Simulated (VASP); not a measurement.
# YSb (Fmmm) in VASP: single point with PBEsol

Aim: the single point of YSb with PBEsol.

Program: VASP 6.6.1. These are calculated values, not measurements. Logs are shortened: lines on timing, memory, paths and dates and some standing lists are left out, and cuts for length are marked.

## Step 1: The cell of the first run

It takes space group Fmmm (No. 69, orthorhombic). The conventional cell has a = 5.958 Å, b = 6.190 Å, c = 6.422 Å, α = 90.00°, β = 90.00°, γ = 90.00°. Y (site symmetry mmm) has 6 Sb at 2.98 to 3.21 Å within 3.9 Å. Sb (site symmetry mmm) has 6 Y at 2.98 to 3.21 Å within 3.9 Å.

## Step 2: Single point, PBEsol (strain +0.0375 x Voigt [1, -1, 0, 0, 0, 0])

The input, INCAR:

```
SYSTEM = YSb
  PREC = Accurate
  ENCUT = 520
  EDIFF = 1E-6
  ISMEAR = 0
  SIGMA = 0.15
  LREAL = .False.
  LASPH = .True.
  NELM = 80
  ALGO = Normal
  ISIF = 2
  LWAVE = .False.
  LCHARG = .True.
  GGA = PS
  LELF = .True.
  LVHAR = .True.
  NBANDS = 15
```

The input, KPOINTS:

```
regular mesh
0
Gamma
  14 14 14
  0 0 0
```

The input, POSCAR:

```
YSb
1.0
    0.0000000000      2.9789375000      3.0950000000
    3.2110625000      0.0000000000      3.0950000000
    3.2110625000      2.9789375000      0.0000000000
Y Sb
1 1
Direct
    0.5000000000      0.5000000000      0.5000000000
    0.0000000000      0.0000000000      0.0000000000
```

Potentials or basis: VASP PAW PBE potentials, release 64 (Y_sv, Sb).

Started as:

```sh
cat potpaw_PBE.64/Y_sv/POTCAR potpaw_PBE.64/Sb/POTCAR > POTCAR
mpirun -np 1 vasp_std > vasp.out
```

OUTCAR:

```text
SYSTEM = YSb
   PREC = Accurate
   ENCUT = 520
   EDIFF = 1E-6
   ISMEAR = 0
   LREAL = .False.
   LASPH = .True.
   NELM = 80
   ISIF = 2
   GGA = PS

 ion  position               nearest neighbor table
   1  0.500  0.500  0.500-   2 2.98   2 2.98   2 3.10   2 3.10   2 3.21   2 3.21
   2  0.000  0.000  0.000-   1 2.98   1 2.98   1 3.10   1 3.10   1 3.21   1 3.21

  LATTYP: Found a face centered orthorhombic cell.
 ALAT       =     5.9578750000
 B/A-ratio  =     1.0389610390
 C/A-ratio  =     1.0779220779

  Lattice vectors:

 A1 = (  -3.2110625000,   0.0000000000,  -3.0950000000)
 A2 = (  -3.2110625000,   2.9789375000,   0.0000000000)
 A3 = (   0.0000000000,   2.9789375000,  -3.0950000000)

Analysis of symmetry for initial positions (statically):
=====================================================================
 Subroutine PRICEL returns:
 Original cell was already a primitive cell.

 Routine SETGRP: Setting up the symmetry group for a
 face centered orthorhombic supercell.

 Subroutine GETGRP returns: Found  8 space group operations
 (whereof  8 operations were pure point group operations)
 out of a pool of  8 trial point group operations.

The static configuration has the point symmetry D_2h.

Analysis of symmetry for dynamics (positions and initial velocities):
=====================================================================
 Subroutine PRICEL returns:
 Original cell was already a primitive cell.

 Routine SETGRP: Setting up the symmetry group for a
 face centered orthorhombic supercell.

 Subroutine GETGRP returns: Found  8 space group operations
 (whereof  8 operations were pure point group operations)
 out of a pool of  8 trial point group operations.

The dynamic configuration has the point symmetry D_2h.

 Subroutine INISYM returns: Found  8 space group operations
 (whereof  8 operations are pure point group operations),
 and found     1 'primitive' translations

----------------------------------------------------------------------------------------

                                     Primitive cell

  volume of cell :      59.2108

  direct lattice vectors                    reciprocal lattice vectors
     0.000000000  2.978937500  3.095000000    -0.155711700  0.167845079  0.161550889
     3.211062500  0.000000000  3.095000000     0.155711700 -0.167845079  0.161550889
     3.211062500  2.978937500  0.000000000     0.155711700  0.167845079 -0.161550889

  length of vectors
[... 92 lines left out ...]
   PSTRESS=    0.0 pullay stress
   NELECT =      16.0000    total number of electrons
   NUPDOWN=      -1.0000    fix difference up-down
   EMIN   =  10.00;   EMAX   =-10.00  energy-range for DOS
   EFERMI =   0.00;   METHOD = LEGACY
   ISMEAR =     0;   SIGMA  =   0.15  broadening in eV -4-tet -1-fermi 0-gaus
   EFERMI_NEDOS =   21; number of points for ismear=-14 and -15
   IALGO  =     38    algorithm
   IMIX   =      4    mixing-type and parameters
     AMIX     =   0.40;   BMIX     =  1.00
     AMIX_MAG =   1.60;   BMIX_MAG =  1.00
  volume/ion in A,a.u.               =      29.61       199.79
  Fermi-wavevector in a.u.,A,eV,Ry     =   1.058395  2.000077 15.241254  1.120201
  Thomas-Fermi vector in A             =   2.193703
   LORBIT       =      0    0 simple, 1 ext, 2 COOP (PROOUT), +10 PAW based schemes
   GGA     = PS    functional components
   LHFCALC =     F    Hartree Fock is set to
   AEXX    =    0.0000 exact exchange contribution
   IVDW    =     0    specifies the selected vdW correction
   LEPSILON=     F    determine dielectric tensor
   LRPA    =     F    only Hartree local field effects (RPA)
 non-spin polarized calculation
 Gauss-broadening in eV      SIGMA  =   0.15
  energy-cutoff  :      520.00
  volume of cell :       59.21
 maximum number of plane-waves:      1613
   NGX = 15   NGY = 17   NGZ = 17

 number of electron      16.0000000 magnetization

 Free energy of the ion-electron system (eV)
  ---------------------------------------------------
  ext. energy  EPLUGINS =         0.00000000
  ---------------------------------------------------
  free energy    TOTEN  =       -13.70249357 eV

  energy without entropy =      -13.69889855  energy(sigma->0) =      -13.70069606

 E-fermi :   5.0170     XC(G=0):  -9.7908

 val. band max:        5.0145934195   @ k =   0.2857   0.2857   0.0000
 cond. band min:       5.0288385420   @ k =   0.4286   0.3571   0.0000
 fundamental gap:      0.0142451225
 Fermi energy:         5.0170089802

 k-point     1 :       0.0000    0.0000    0.0000
  band No.  band energies     occupation
      1     -37.7676      2.00000
      2     -17.7705      2.00000
      3     -17.7492      2.00000
      4     -17.7438      2.00000
      5      -4.8696      2.00000
      6       5.6843      0.00000
      7       5.7538      0.00000
      8       5.8366      0.00000
      9       5.8437      0.00000
     10       6.0830      0.00000
     11       6.3280      0.00000
     12       6.4759      0.00000
     13       6.7804      0.00000
     14       9.0659      0.00000
[... 401 lines left out ...]
      2     -17.8026      2.00000
      3     -17.7757      2.00000
      4     -17.7539      2.00000
      5      -4.1958      2.00000
      6       2.5269      2.00000
      7       3.8973      2.00000
      8       4.2114      2.00000
      9       5.9683      0.00000
     10       7.1362      0.00000
     11       7.5475      0.00000
     12       8.4680      0.00000
     13       9.3978      0.00000
     14      11.5233      0.00000
     15      12.7382      0.00000

 [... further k-points ...]

------------------------ aborting loop because EDIFF is reached ----------------------------------------

  FORCE on cell =-STRESS in cart. coord.  units (eV):
  Direction    XX          YY          ZZ          XY          YZ          ZX
  --------------------------------------------------------------------------------------
  -------------------------------------------------------------------------------------
  Total       -2.1253418      1.3939628     -0.7850016      0.0000000     -0.0000000      0.0000000
  in kB      -57.5093634     37.7190693    -21.2412638      0.0000000     -0.0000000      0.0000000
  external PRESSURE =     -13.6771860 kB  Pullay stress =       0.0000000 kB

 VOLUME and BASIS-vectors are now :
 -----------------------------------------------------------------------------
  energy-cutoff  :      520.00
  volume of cell :       59.21
      direct lattice vectors                 reciprocal lattice vectors
     0.000000000  2.978937500  3.095000000    -0.155711700  0.167845079  0.161550889
     3.211062500  0.000000000  3.095000000     0.155711700 -0.167845079  0.161550889
     3.211062500  2.978937500  0.000000000     0.155711700  0.167845079 -0.161550889

 POSITION                                       TOTAL-FORCE (eV/Angst)
 -----------------------------------------------------------------------------------
      3.21106      2.97894      3.09500         0.000000      0.000000      0.000000
      0.00000      0.00000      0.00000         0.000000     -0.000000      0.000000
 -----------------------------------------------------------------------------------
    total drift:                                0.000000     -0.000000      0.000000

  FREE ENERGIE OF THE ION-ELECTRON SYSTEM (eV)
  ---------------------------------------------------
  free  energy   TOTEN  =       -13.7024935687 eV

  energy  without entropy=      -13.6988985499  energy(sigma->0) =      -13.70069606
```

Run time: 7.1 min. Hardware: 1 thread of Oxide Virtual Turin-like, shared host; peak memory 0.54 GiB.

What came out:

| Quantity | Value |
| --- | --- |
| Free energy | -13.7025 eV |
| Pressure | -1.4 GPa |
| Band gap on the k mesh | zero (band 8 reaches 5.84 eV, above the bottom of band 9 at 4.52 eV) |

Levels at points of the mesh, in eV from the Fermi level:
```tsv
k point	band 6	band 7	band 8	band 9	band 10	band 11
(0.00, 0.00, 0.00)	0.67	0.74	0.82	0.83	1.07	1.31
(0.50, 0.00, 0.00)	-4.23	-1.84	-1.78	2.79	2.96	3.14
(0.50, 0.50, 0.00)	-2.92	-0.78	-0.66	-0.47	2.34	3.00
(0.50, 0.00, 0.50)	-2.71	-0.98	-0.90	-0.50	2.52	2.86
(0.00, 0.50, 0.50)	-3.08	-0.55	-0.52	-0.48	2.41	2.96
```

Caveat: the cell differs from its parent crystal (strain +0.0375 x Voigt [1, -1, 0, 0, 0, 0]); the PAW data sets were made with another functional, which shifts forces and pressure a little; spin-orbit coupling is left out, which moves the levels of the heavy elements.
